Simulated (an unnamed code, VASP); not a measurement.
## Cross-check of VN between VASP and the unnamed code

Aim: how closely do two programs agree when they are given the same cell, functional and k mesh?

Program: the unnamed code. Level of theory: plane waves, with VASP 6.6.1 beside it; relaxation of cell and atoms at PBE. Results are calculated unless marked as measured.

## Step 1: Set-up

Symmetry: Fm-3m, No. 225, cubic system. The conventional cell has a = 4.133 Å, b = 4.133 Å, c = 4.133 Å, α = 90.00°, β = 90.00°, γ = 90.00°. Nearest to V lie 6 N at 2.07 Å. N has 6 V at 2.07 Å nearest. Farther neighbours and most contacts between anions are not listed.

Coordinates:

```cif
data_structure
_symmetry_space_group_name_H-M 'Fm-3m'
_symmetry_Int_Tables_number 225
_cell_length_a 4.1328
_cell_length_b 4.1328
_cell_length_c 4.1328
_cell_angle_alpha 90.000
_cell_angle_beta 90.000
_cell_angle_gamma 90.000
_cell_volume 70.59
loop_
_atom_site_label
_atom_site_type_symbol
_atom_site_symmetry_multiplicity
_atom_site_Wyckoff_symbol
_atom_site_fract_x
_atom_site_fract_y
_atom_site_fract_z
_atom_site_occupancy
V1 V 4 b 0.50000 0.00000 0.00000 1
N1 N 4 a 0.00000 0.00000 0.00000 1
```

## Step 2: unnamed code: relaxation of cell and atoms, PBE

The unnamed code runs on its default PAW (the set named soft_2) files.

The relaxed volume is the usual yardstick between codes: its relative difference is about their pressure difference at one cell divided by the bulk modulus.

Input file input.yaml:

```yaml
crystal:
  lattice:
    - [0.0, 2.0664, 2.0664]
    - [2.0664, 0.0, 2.0664]
    - [2.0664, 2.0664, 0.0]
  atoms:
    - { symbol: V, position: [0.5, 0.5, 0.5], spin: 2.0 }
    - { symbol: "N", position: [0.0, 0.0, 0.0] }
hamiltonian:
  xc: pbe
  pseudopotentials: { kind: paw }
magnetization:
  spin_polarized: true
kpoints:
  mp_grid: { grid: [9, 9, 9] }
scf:
  occupations: { method: fermi_dirac, width: 0.05 }
relax:
  f_tol: 0.01
  max_steps: 60
  cell: { stress_tol: 0.05 }
output:
  forces: true
  stress: true
```

Run with:

```
$ dft run input.yaml --threads 4 --pin off --max-ram 9216MiB --backend cpu --events-out ev --progress --plain --runs-dir out
```

Numbers of over 12 decimals in the logs are rounded to 6 here.

The program printed:

```text
Engine: dft, aarch64-unknown-linux-gnu
Pseudopotentials: kind: paw
Pseudopotential: V, paw, valence charge 13, recommended cutoff 420 eV (normal), V.paw
Pseudopotential: N, paw, valence charge 5, recommended cutoff 420 eV (normal), N.paw
Functional definition: PBE
  parameter kappa = 0.804
  parameter beta = 0.066725
  exchange = pbe_x(kappa = kappa, mu = beta*pi^2/3)
  correlation = pbe_c(beta = beta)
Crystal: 2 atoms, lattice volume = 17.647 Å³
Basis set: ecut = 420 eV, 331 PW (Γ), exchange–correlation on 40×40×40 points (8 copies of the dense FFT grid, shifted against one another)
Bands: 14, of which v1, the nominal top of the filled ones, is band 9 counted from 1 (8 counted from 0)
Symmetry: 48 space group operations
Space group: Fm-3m (ITA 225), of the structure as read, at distance tolerance 2.6e-5 Å
Magnetic group: BNS 225.116 (UNI 1618), of the structure as read, at distance tolerance 2.6e-5 Å
k-points: 35 of 729
Non-local potential: V, projectors of the file, l = 0: 3, l = 1: 2, l = 2: 3, l = 3: 1
Non-local potential: N, projectors of the file, l = 0: 2, l = 1: 2, l = 2: 1
PAW form: soft (Blöchl's): semilocal exchange-correlation on the pseudo side does not see the compensation charge
PAW one-centre angular grid: V, 590 points (default); XC on 64 Gauss nodes
PAW one-centre angular grid: N, 110 points (default); XC on 64 Gauss nodes
Initial density: superposition of atomic densities (chi_scale 0.1, normalization cell, long waves kept (reshape's long-wave potential 0.00 eV rms))
Starting moments: Σ|m| = 2 μB on 1 of 2 sites
Initial wavefunctions: pseudopotential atomic-orbital guess
Functional: x = pbe(κ = 0.804, μ = 0.219515), c = pbe(β = 0.066725)
SCF iter   1: F=—  HF=-3298.323613 eV  |F-HF|=—  |Δ(HF+E_count)|=         —  Δρ=7.55e-2 (↑7.55e-2 ↓4.94e-2)  dr2=1.79e0  dr2_m=2.99e-1  M=1.252 μB ∫|m|=1.362 μB  β_m=0.30  ethr=3.10e-3  ⟨swp⟩=4.2  Hψ=4326  notcnv=0
Mixer restart at iter 1: flushing history
preconditioner: auto → none  [metal: Δε(μ)=0.043 eV  Ē_g=11.381 eV  σ=0.050 eV  W_gap=0.21  n_scr=8 (ndim 8)  ℏωp=28.0 eV  f_vac=0.000  D(μ)=2.03/eV (n_scr^D=26)  sad-step TF]
SCF iter   2: F=—  HF=-3297.787927 eV  |F-HF|=—  |Δ(HF+E_count)|=   5.36e-1  Δρ=4.12e-2 (↑4.12e-2 ↓3.29e-2)  dr2=3.31e-1  dr2_m=1.50e-1  M=1.208 μB ∫|m|=1.341 μB  β_m=0.45  ethr=3.10e-3  ⟨swp⟩=2.0  Hψ=1844  notcnv=0  defer=28
SCF iter   3: F=—  HF=-3298.003634 eV  |F-HF|=—  |Δ(HF+E_count)|=   2.16e-1  Δρ=2.28e-2 (↑1.89e-2 ↓2.28e-2)  dr2=1.95e-2  dr2_m=5.94e-2  M=1.061 μB ∫|m|=1.203 μB  β_m=0.72  ethr=1.84e-3  ⟨swp⟩=2.1  Hψ=1254  notcnv=0  defer=28
SCF iter   4: F=—  HF=-3298.388413 eV  |F-HF|=—  |Δ(HF+E_count)|=         —  Δρ=4.45e-2 (↑4.45e-2 ↓3.59e-2)  dr2=2.19e-2  dr2_m=2.59e-1  M=0.451 μB ∫|m|=0.502 μB  β_m=0.72  ethr=1.08e-4  ⟨swp⟩=2.6  Hψ=2168  notcnv=0  defer=25
Mixer restart at iter 4: flushing history
SCF iter   5: F=—  HF=-3298.357489 eV  |F-HF|=—  |Δ(HF+E_count)|=   3.09e-2  Δρ=2.57e-2 (↑1.60e-2 ↓2.57e-2)  dr2=2.83e-2  dr2_m=6.73e-2  M=0.330 μB ∫|m|=0.361 μB  β_m=0.86  ethr=1.08e-4  ⟨swp⟩=2.6  Hψ=2195  notcnv=0  defer=19
SCF iter   6: F=—  HF=-3298.382475 eV  |F-HF|=—  |Δ(HF+E_count)|=   2.50e-2  Δρ=2.55e-2 (↑2.55e-2 ↓1.11e-2)  dr2=1.86e-1  dr2_m=1.63e-2  M=0.181 μB ∫|m|=0.189 μB  β_m=0.67  ethr=1.08e-4  ⟨swp⟩=3.1  Hψ=2371  notcnv=0  defer=11
SCF iter   7: F=—  HF=-3298.352803 eV  |F-HF|=—  |Δ(HF+E_count)|=   2.97e-2  Δρ=7.82e-4 (↑5.73e-4 ↓7.82e-4)  dr2=6.86e-5  dr2_m=5.43e-5  M=0.147 μB ∫|m|=0.147 μB  β_m=0.64  ethr=1.08e-4  ⟨swp⟩=2.8  Hψ=2392  notcnv=0  defer=8
SCF iter   8: F=—  HF=-3298.352871 eV  |F-HF|=—  |Δ(HF+E_count)|=   6.81e-5  Δρ=6.90e-4 (↑6.90e-4 ↓5.61e-4)  dr2=5.18e-6  dr2_m=6.24e-5  M=0.137 μB ∫|m|=0.137 μB  β_m=0.82  ethr=3.81e-7  ⟨swp⟩=2.2  Hψ=1755  notcnv=0  defer=7
SCF iter   9: F=—  HF=-3298.352931 eV  |F-HF|=—  |Δ(HF+E_count)|=   5.96e-5  Δρ=4.82e-4 (↑4.82e-4 ↓4.22e-4)  dr2=2.85e-6  dr2_m=3.27e-5  M=0.119 μB ∫|m|=0.119 μB  β_m=0.91  ethr=2.88e-8  ⟨swp⟩=2.3  Hψ=1670  notcnv=0  defer=7
SCF iter  10: F=—  HF=-3298.352936 eV  |F-HF|=—  |Δ(HF+E_count)|=   5.47e-6  Δρ=2.31e-4 (↑2.31e-4 ↓1.99e-4)  dr2=2.92e-7  dr2_m=7.44e-6  M=0.108 μB ∫|m|=0.108 μB  β_m=0.95  ethr=1.58e-8  ⟨swp⟩=2.2  Hψ=1658  notcnv=0  defer=7
SCF iter  11: F=—  HF=-3298.352937 eV  |F-HF|=—  |Δ(HF+E_count)|=   6.12e-7  Δρ=3.45e-5 (↑2.16e-5 ↓3.45e-5)  dr2=6.27e-8  dr2_m=1.20e-7  M=0.099 μB ∫|m|=0.099 μB  β_m=0.98  ethr=1.62e-9  ⟨swp⟩=2.7  Hψ=1726  notcnv=0  defer=7
SCF iter  12: F=—  HF=-3298.352937 eV  |F-HF|=—  |Δ(HF+E_count)|=   5.01e-8  Δρ=1.40e-5 (↑1.09e-5 ↓1.40e-5)  dr2=2.58e-9  dr2_m=2.49e-8  M=0.098 μB ∫|m|=0.098 μB  β_m=0.99  ethr=3.48e-10  ⟨swp⟩=2.5  Hψ=1623  notcnv=0  defer=7
SCF iter  13: F=—  HF=-3298.352937 eV  |F-HF|=—  |Δ(HF+E_count)|=   4.43e-9  Δρ=4.13e-6 (↑3.89e-6 ↓4.13e-6)  dr2=1.58e-11  dr2_m=2.60e-9  M=0.097 μB ∫|m|=0.098 μB  β_m=0.99  ethr=1.43e-11  ⟨swp⟩=2.3  Hψ=1679  notcnv=0  defer=7
SCF iter  14: F=—  HF=-3298.352937 eV  |F-HF|=—  |Δ(HF+E_count)|=  5.35e-10  Δρ=5.85e-7 (↑5.85e-7 ↓3.42e-7)  dr2=2.39e-11  dr2_m=3.22e-11  M=0.097 μB ∫|m|=0.097 μB  β_m=1.00  ethr=1.00e-12  ⟨swp⟩=2.8  Hψ=1714  notcnv=0  defer=7
SCF iter  15: F=-3298.352937 eV  HF=-3298.352937 eV  |F-HF|=0.00e0  |Δ(HF+E_count)|=  1.59e-11  Δρ=9.18e-8 (↑5.60e-8 ↓9.18e-8)  dr2=4.21e-13  dr2_m=8.45e-13  M=0.097 μB ∫|m|=0.097 μB  ethr=1.00e-12  ⟨swp⟩=1.0  Hψ=2357  notcnv=0
SCF 1 converged in 15 iterations: F = -3298.352937 eV  dr2 = 4.21e-13
  greatest PAW one-centre occupation: 1.000 electrons in one spin orbital (limit 2), on the V atom at site 0 (counted from 0), in its partial waves of l = 0
relax step   1: F+E_penalty+E_count = -3298.35293697 eV  Δ(F+E_penalty+E_count) = +0.000e0 eV  max|allowed force component| = 3.054e-29 eV/Å  Δτ_max = 0.0000 Å  P = -3.443 GPa  Ω = 17.647 Å³  (15 SCF iters, dr2 threshold 1.00e-7 eV, accepted)
[...]
relax step   2: F+E_penalty+E_count = -3298.35532288 eV  Δ(F+E_penalty+E_count) = -2.386e-3 eV  max|allowed force component| = 2.316e-29 eV/Å  Δτ_max = 0.0000 Å  P = -1.126 GPa  Ω = 17.515 Å³  energy of the carried Pulay correction = +4.954e-4 eV  (13 SCF iters, dr2 threshold 2.00e-7 eV, accepted)
[...]
relax step   3: F+E_penalty+E_count = -3298.35578236 eV  Δ(F+E_penalty+E_count) = -4.595e-4 eV  max|allowed force component| = 6.903e-30 eV/Å  Δτ_max = 0.0000 Å  P = +0.020 GPa  Ω = 17.451 Å³  energy of the carried Pulay correction = +7.349e-4 eV  (12 SCF iters, dr2 threshold 2.00e-7 eV, accepted)
[...]
relax step   4: F+E_penalty+E_count = -3298.35509384 eV  Δ(F+E_penalty+E_count) = +6.885e-4 eV  max|allowed force component| = 9.351e-30 eV/Å  Δτ_max = 0.0000 Å  P = -0.031 GPa  Ω = 17.451 Å³  stress off target by 3.10e-2 GPa  SCF on the basis re-selected at this cell (its energy is not comparable with the rows above)  (11 SCF iters)
basis re-selected at this cell: Δ(F+E_penalty+E_count) = +6.885e-4 eV, ΔP = -0.051 GPa vs the last step (what re-selecting the basis moved, of the pressure what is left beyond the Pulay correction that the steps carried, after the strain that the cell walked since its last selection, with what the two solves' SCF thresholds leave and, on support functions, any second-order correction that the steps lacked; it is no m [...]
SCF converged after 11 iterations
Magnetization: 0.0755 μB (9.0378 up, 8.9622 down)
Absolute magnetization: 0.0756 μB (∫|ρ↑−ρ↓|, with the PAW one-centre terms)
Spin contamination: 0.0001 ħ² per cell (⟨S²⟩ above its minimum at these occupations)
Per-site moments (μB) at R_I (Å): [(0.059180, 0.849228), (0.000710239, 0.849228)]
Free energy (F): -3298.355094 eV
Harris-Foulkes:  -3298.355094 eV  (|F-HF|=9.09e-13)
Internal energy: -3298.337974 eV  (E = F + TS)
E sigma→0 (E₀):  -3298.346534 eV
Entropy (-TS):   -0.017120 eV (-8.560 meV/atom)
Fermi energy:    18.466901 eV
--- Per-component energies (eV) ---
  E_band       = -102.248479
  E_kinetic    = 469.741528
  E_local      = -953.577882  (includes V_loc(G=0)·N_el)
  E_nonlocal   = -1.547350
  E_hartree    = 421.212271
  E_xc         = -191.760514
  E_vxc        = -243.522477  (∫ρ·V_xc dr)
  E_paw        = -1239.371692  (= ΣΔE_a)
  E_vpaw       = -215.767185  (= ΣTr[D̂ρ^β])
  E_aug_tail   = 0.000343  (compensation charges beyond the density's cutoff)
  E_ewald      = -1803.034678
  E_smearing   = -0.017120  (= −TS)
  E_closure    = 0.000000  (closes the sum)
  Σ components = -3298.355094   (vs F -3298.355094, Δ=0.00e0)
--- Forces (eV/Å), atoms counted from 1 ---
  atom   1  V      0.00000000    -0.00000000    -0.00000000
  atom   2  N     -0.00000000     0.00000000    -0.00000000
  max |Σ_I F_I| component: 1.92e-29 eV/Å
--- Stress (GPa, compression-positive) ---
       -0.031021      -0.000000      -0.000000
       -0.000000      -0.031021      -0.000000
       -0.000000       0.000000      -0.031021
  P = ⅓ Tr σ = -0.0310 GPa (-0.310 kbar)
--- Relaxed structure (3 steps of the walk, 3 accepted, 1 SCFs on fresh bases) ---
  F+E_penalty+E_count = -3298.35509384 eV   max|allowed force component| = 9.351e-30 eV/Å   (the final SCF, on the basis selected at the relaxed cell)
  cell:  # Å, volume = 17.4515 Å³
    - [0, 2.058735, 2.058735]
    - [2.058735, 0, 2.058735]
    - [2.058735, 2.058735, 0]
  atoms:
    - { symbol: V, position: [0.5, 0.5, 0.5] }
    - { symbol: N, position: [0, 0, 0] }
```

It took 2.7 s on 4 threads of Arm Neoverse V2, shared host; peak memory 0.28 GiB.

(Part 1 of 2 ends here.)

[Lines on the potential files, build, host, timing and source positions are cut from VASP's logs without a mark.]

[Logs are printed without paths, hosts, clocks, repeated set-up lines and the standing remarks that a program may print on its own settings, such as how far it seeks lower states.]

[Hosts, paths, dates, database ids (printed as entryN), source tags and the programs' standing remarks are cut or masked in the printed files.]
